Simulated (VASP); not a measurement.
# Te119Mo61 (a cell with a defect) in VASP: single point with PBE

Aim: the single point of Te119Mo61 (a cell with a defect) with PBE.

All numbers are computed with VASP 6.6.1; they aren't measurements. Logs are shortened: lines on timing, memory, paths and dates and some standing lists are left out, and cuts for length are marked.

## 1. The cell of the first run

The cell holds a defect, 180 atoms: a = 17.365 Å, b = 18.046 Å, c = 13.773 Å, α = 90.00°, β = 90.00°, γ = 90.00°.

## 2. Single point, PBE

Input file INCAR:

```
  PREC = Accurate
  ENCUT = 400
  EDIFF = 1E-6
  ISMEAR = -1
  SIGMA = 0.01
  LREAL = Auto
  LASPH = True
  NELM = 120
  ALGO = Normal
  ISIF = 2
  LWAVE = False
  LCHARG = True
  GGA = PE
  LELF = True
  LVHAR = True
  NBANDS = 880
  GGA_COMPAT = False
  NCORE = 2
```

Input file KPOINTS:

```
Automatic mesh
0
Gamma
  1 1 1
```

Input file POSCAR:

```
Te119Mo61
1.0
   17.3651989152      0.0000000000      0.0000000000
    0.0000000000     18.0464440828      0.0000000000
    0.0000000000      0.0000000000     13.7729284451
Te Mo
119 61
Direct
   -0.0000694037      0.1109624198      0.6173240165
    0.0998413888      0.2776845451      0.6173581660
   -0.0001041823      0.2225122156      0.1174336287
    0.1000214354      0.0554383913      0.1177004623
   -0.0000867401      0.2222997323      0.3823640158
    0.0998950426      0.0555584976      0.3821059404
[... 172 lines left out ...]
    0.7995830006      0.8885092390      0.7496450818
    0.9000028561      0.7222217207      0.7495568668
```

Potentials or basis: VASP PAW PBE potentials, release 64 (Te, Mo_sv).

Command:

```
$ cat potpaw_PBE.64/Te/POTCAR potpaw_PBE.64/Mo_sv/POTCAR > POTCAR
$ mpirun -np 4 vasp_gam > vasp.out
```

OUTCAR:

```text
PREC = Accurate
   ENCUT = 400
   EDIFF = 1E-6
   ISMEAR = -1
   LREAL = Auto
   LASPH = True
   NELM = 120
   ISIF = 2
   GGA = PE

 ion  position               nearest neighbor table
   1  1.000  0.111  0.617- 123 2.71 172 2.71 122 2.71   2 3.47  97 3.47  18 3.48 113 3.48  25 3.48
                            96 3.48   7 3.65
   2  0.100  0.278  0.617- 134 2.71 122 2.71 127 2.71   9 3.47  97 3.47   1 3.47  33 3.48  25 3.48
                            26 3.48   8 3.65
   3  1.000  0.223  0.117- 120 2.71 121 2.71 170 2.71  12 3.47 107 3.47  98 3.48  27 3.48  99 3.48
                             4 3.48   5 3.65
   4  0.100  0.055  0.118- 120 2.71 132 2.71 129 2.71  19 3.47  43 3.47  28 3.48  99 3.48  27 3.48
                             3 3.48   6 3.64
   5  1.000  0.222  0.382- 120 2.71 121 2.71 170 2.71  14 3.47 109 3.47 100 3.47  29 3.47 101 3.47
                             6 3.47   3 3.65
   6  0.100  0.056  0.382- 120 2.71 132 2.71 129 2.71  45 3.47  21 3.47 101 3.47  29 3.47  30 3.47
                             5 3.47   4 3.64
   7  1.000  0.111  0.883- 172 2.71 123 2.71 122 2.71   8 3.48  24 3.48 103 3.48 119 3.48  31 3.48
                           102 3.48   1 3.65
   8  0.100  0.278  0.882- 122 2.71 134 2.71 127 2.71  15 3.47 103 3.48  39 3.48  32 3.48   7 3.48
                            31 3.48   2 3.65
   9  1.000  0.444  0.617- 126 2.71 127 2.71 176 2.71  97 3.47   2 3.47  33 3.48 104 3.48  10 3.48
                           105 3.48  15 3.67
  10  0.101  0.611  0.617- 131 2.71 138 2.71 126 2.72  33 3.47  41 3.47  17 3.48   9 3.48 105 3.50
                            34 3.51  16 3.64
  11  1.000  0.556  0.118- 174 2.71 125 2.71 124 2.71 107 3.47  12 3.47 115 3.47  20 3.47  35 3.48
                           106 3.48  13 3.65
  12  0.100  0.389  0.118- 121 2.71 124 2.71 136 2.71   3 3.47  11 3.47 107 3.47  27 3.48  35 3.48
                            36 3.48  14 3.65
  13  1.000  0.555  0.383- 174 2.71 125 2.71 124 2.71 109 3.47  14 3.47  22 3.47 117 3.48  37 3.48
                           108 3.48  11 3.65
  14  0.100  0.389  0.383- 136 2.71 124 2.71 121 2.71 109 3.47   5 3.47  13 3.47  29 3.47  38 3.48
                            37 3.48  12 3.65
  15  1.000  0.444  0.883- 126 2.71 127 2.71 176 2.71 103 3.47   8 3.47  16 3.47 111 3.47  39 3.48
                           110 3.48   9 3.67
[... 307 lines left out ...]
                           170 3.47 157 3.48 120 3.48 178 3.49
 170  0.900  0.278  0.250-   5 2.71   3 2.71  98 2.71 100 2.71 109 2.71 107 2.71 173 3.47 158 3.47
                           120 3.47 169 3.47 121 3.47 124 3.47
 171  0.800  0.223  0.750-  79 2.71  97 2.71 103 2.71  73 2.71  96 2.71 102 2.71 159 3.47 176 3.47
                           164 3.47 122 3.48 172 3.49
 172  0.900  0.055  0.750-   1 2.71   7 2.71 102 2.71  96 2.71 119 2.71 113 2.71 123 3.46 122 3.47
                           130 3.48 179 3.48 160 3.49 171 3.49
 173  0.800  0.444  0.251-  83 2.71 106 2.71 109 2.71  85 2.71 108 2.71 107 2.71 170 3.47 174 3.47
                           124 3.47 158 3.47 161 3.48 162 3.49
 174  0.900  0.611  0.251-  13 2.71 106 2.71  11 2.71 117 2.71 108 2.71 115 2.71 125 3.47 124 3.47
                           173 3.47 177 3.48 128 3.49 162 3.49
 175  0.798  0.555  0.749- 110 2.71 104 2.71 105 2.71 111 2.72  87 2.72  81 2.74 168 3.45 164 3.46
                           176 3.49 180 3.49
 176  0.900  0.389  0.750-  15 2.71   9 2.71 103 2.71  97 2.71 110 2.71 104 2.71 126 3.46 127 3.46
                           171 3.47 122 3.47 175 3.49 164 3.49
 177  0.800  0.778  0.251- 116 2.71  91 2.71 117 2.71 114 2.71  93 2.71 115 2.71 165 3.47 166 3.47
                           178 3.47 162 3.47 174 3.48 128 3.48
 178  0.900  0.944  0.250-  19 2.71  21 2.71 114 2.71 116 2.71 101 2.71  99 2.71 128 3.45 129 3.46
                           177 3.47 166 3.48 120 3.48 169 3.49
 179  0.800  0.889  0.750-  95 2.71 112 2.71 118 2.71  89 2.71 113 2.71 119 2.71 180 3.47 167 3.47
                           160 3.47 130 3.48 172 3.48 168 3.49
 180  0.900  0.722  0.750- 112 2.71 118 2.71 111 2.71  17 2.71 105 2.71  23 2.71 130 3.46 131 3.47
                           179 3.47 126 3.49 175 3.49 168 3.49

  LATTYP: Found a simple orthorhombic cell.
 ALAT       =    13.7729284451
 B/A-ratio  =     1.2608211089
 C/A-ratio  =     1.3102837319

  Lattice vectors:

 A1 = (   0.0000000000,   0.0000000000,  13.7729284451)
 A2 = (  17.3651989152,   0.0000000000,   0.0000000000)
 A3 = (   0.0000000000,  18.0464440828,   0.0000000000)

Analysis of symmetry for initial positions (statically):
=====================================================================
 Subroutine PRICEL returns:
 Original cell was already a primitive cell.

 Routine SETGRP: Setting up the symmetry group for a
 simple orthorhombic supercell.

 Subroutine GETGRP returns: Found  1 space group operations
 (whereof  1 operations were pure point group operations)
 out of a pool of  8 trial point group operations.

The static configuration has the point symmetry C_1 .

Analysis of symmetry for dynamics (positions and initial velocities):
=====================================================================
 Subroutine PRICEL returns:
 Original cell was already a primitive cell.

 Routine SETGRP: Setting up the symmetry group for a
 simple orthorhombic supercell.

 Subroutine GETGRP returns: Found  1 space group operations
 (whereof  1 operations were pure point group operations)
 out of a pool of  8 trial point group operations.

The dynamic configuration has the point symmetry C_1 .

 Subroutine INISYM returns: Found  1 space group operations
 (whereof  1 operations are pure point group operations),
 and found     1 'primitive' translations

----------------------------------------------------------------------------------------

                                     Primitive cell

  volume of cell :    4316.1616
   k-points           NKPTS =      1   k-points in BZ     NKDIM =      1   number of bands    NBANDS=    880
   number of dos      NEDOS =    301   number of ions     NIONS =    180
   total plane-waves  NPLWV = ******
   dimension x,y,z NGX =   120 NGY =  120 NGZ =   90
   dimension x,y,z NGXF=   240 NGYF=  240 NGZF=  180
   ions per type =             119  61
   NGX,Y,Z   is equivalent  to a cutoff of  11.49, 11.05, 10.86 a.u.
   NGXF,Y,Z  is equivalent  to a cutoff of  22.98, 22.11, 21.73 a.u.
 SYSTEM =  unknown system
   PREC   = accura    normal or accurate (medium, high low for compatibility)
   ISTART =      0    job   : 0-new  1-cont  2-samecut
   ICHARG =      2    charge: 1-file 2-atom 10-const
   ISPIN  =      1    spin polarized calculation?
   LNONCOLLINEAR =      F non collinear calculations
   LSORBIT =      F    spin-orbit coupling
   LASPH  =      T    aspherical Exc in radial PAW
   ENCUT  =  400.0 eV  29.40 Ry    5.42 a.u.  28.32 29.43 22.46*2*pi/ulx,y,z
   NELM   =    120;   NELMIN=  2; NELMDL= -5     # of ELM steps
   EDIFF  = 0.1E-05   stopping-criterion for ELM
   LREAL  =      T    real-space projection
   EDIFFG = 0.1E-04   stopping-criterion for IOM
   NSW    =      0    number of steps for IOM
   IBRION =     -1    ionic relax: 0-MD 1-quasi-New 2-CG
   NFREE  =      0    steps in history (QN), initial steepest desc. (CG)
   ISIF   =      2    stress and relaxation
   ISYM   =      2    0-nonsym 1-usesym 2-fastsym
   POTIM  = 0.5000    time-step for ionic-motion
   TEBEG  =    0.0;   TEEND  =   0.0 temperature during run
   PSTRESS=    0.0 pullay stress
   NELECT =    1568.0000    total number of electrons
   NUPDOWN=      -1.0000    fix difference up-down
   EMIN   =  10.00;   EMAX   =-10.00  energy-range for DOS
   EFERMI =   0.00;   METHOD = LEGACY
   ISMEAR =    -1;   SIGMA  =   0.01  broadening in eV -4-tet -1-fermi 0-gaus
   EFERMI_NEDOS =   21; number of points for ismear=-14 and -15
   IALGO  =     38    algorithm
   IMIX   =      4    mixing-type and parameters
     AMIX     =   0.40;   BMIX     =  1.00
     AMIX_MAG =   1.60;   BMIX_MAG =  1.00
  volume/ion in A,a.u.               =      23.98       161.82
  Fermi-wavevector in a.u.,A,eV,Ry     =   1.168129  2.207444 18.565507  1.364526
  Thomas-Fermi vector in A             =   2.304620
   LORBIT       =      0    0 simple, 1 ext, 2 COOP (PROOUT), +10 PAW based schemes
   GGA     = PE    functional components
   LHFCALC =     F    Hartree Fock is set to
   AEXX    =    0.0000 exact exchange contribution
   IVDW    =     0    specifies the selected vdW correction
   LEPSILON=     F    determine dielectric tensor
   LRPA    =     F    only Hartree local field effects (RPA)
 non-spin polarized calculation
  energy-cutoff  :      400.00
  volume of cell :     4316.16
 maximum number of plane-waves:     39188
 NGX is ok and might be reduce to   120
   NGX = 57   NGY = 59   NGZ = 45

 number of electron    1567.9999938 magnetization

 Free energy of the ion-electron system (eV)
  ---------------------------------------------------
  ext. energy  EPLUGINS =         0.00000000
  ---------------------------------------------------
  free energy    TOTEN  =     -1078.05337650 eV

  energy without entropy =    -1078.05322485  energy(sigma->0) =    -1078.05330067

 E-fermi :   9.1549     XC(G=0): -10.6774

 val. band max:        9.0773063565   @ k =   0.0000   0.0000   0.0000
 cond. band min:       9.2332736963   @ k =   0.0000   0.0000   0.0000
 fundamental gap:      0.1559673398
 Fermi energy:         9.1549042926

 k-point     1 :       0.0000    0.0000    0.0000
  band No.  band energies     occupation
      1     -52.2254      2.00000
      2     -52.2008      2.00000
      3     -52.1805      2.00000
      4     -52.1797      2.00000
      5     -52.1251      2.00000
      6     -52.1202      2.00000
[... 788 lines left out ...]
    795       9.7612      0.00000
    796       9.7648      0.00000
 [bands above 796 left out]

------------------------ aborting loop because EDIFF is reached ----------------------------------------

  FORCE on cell =-STRESS in cart. coord.  units (eV):
  Direction    XX          YY          ZZ          XY          YZ          ZX
  --------------------------------------------------------------------------------------
  -------------------------------------------------------------------------------------
  Total      122.5204633    121.0776652    114.5588008     -0.0048810      0.1273849     -0.0113243
  in kB       45.4801113     44.9445386     42.5247087     -0.0018118      0.0472858     -0.0042036
  external PRESSURE =      44.3164529 kB  Pullay stress =       0.0000000 kB

 VOLUME and BASIS-vectors are now :
 -----------------------------------------------------------------------------
  energy-cutoff  :      400.00
  volume of cell :     4316.16
      direct lattice vectors                 reciprocal lattice vectors
    17.365198915  0.000000000  0.000000000     0.057586441  0.000000000  0.000000000
     0.000000000 18.046444083  0.000000000     0.000000000  0.055412579  0.000000000
     0.000000000  0.000000000 13.772928445     0.000000000  0.000000000  0.072606200

 POSITION                                       TOTAL-FORCE (eV/Angst)
 -----------------------------------------------------------------------------------
     17.36399      2.00248      8.50236        -0.001572     -0.007350     -0.025538
      1.73377      5.01122      8.50283         0.001058     -0.004256     -0.023424
     17.36339      4.01555      1.61740         0.000591      0.010435     -0.023265
      1.73689      1.00047      1.62108        -0.000180      0.003587     -0.020576
     17.36369      4.01172      5.26627         0.001819      0.005771      0.024732
      1.73470      1.00263      5.26272         0.001218      0.004039      0.022799
[... 172 lines left out ...]
     13.88492     16.03443     10.32481         0.000373     -0.000991     -0.000487
     15.62873     13.03353     10.32359        -0.002226     -0.007088      0.000337
 -----------------------------------------------------------------------------------
    total drift:                               -0.034178      0.044756     -0.041945

  FREE ENERGIE OF THE ION-ELECTRON SYSTEM (eV)
  ---------------------------------------------------
  free  energy   TOTEN  =     -1078.0533765024 eV

  energy  without entropy=    -1078.0532248453  energy(sigma->0) =    -1078.05330067
```

Run time: 49 min. Hardware: 4 MPI ranks of AMD EPYC 7R43 (Zen 3), shared host; peak memory 0.89 GiB.

Results:

```
Free energy   : -1078.0534 eV
Pressure      : 4.4 GPa
Largest force : 0.095 eV/Å
```

Stress tensor (GPa, compression positive):
```
4.55 0.00 0.00
0.00 4.49 0.00
0.00 0.00 4.25
```

Caveat: the k points lie up to 0.46 Å⁻¹ apart; spin-orbit coupling is left out, which moves the levels of the heavy elements.
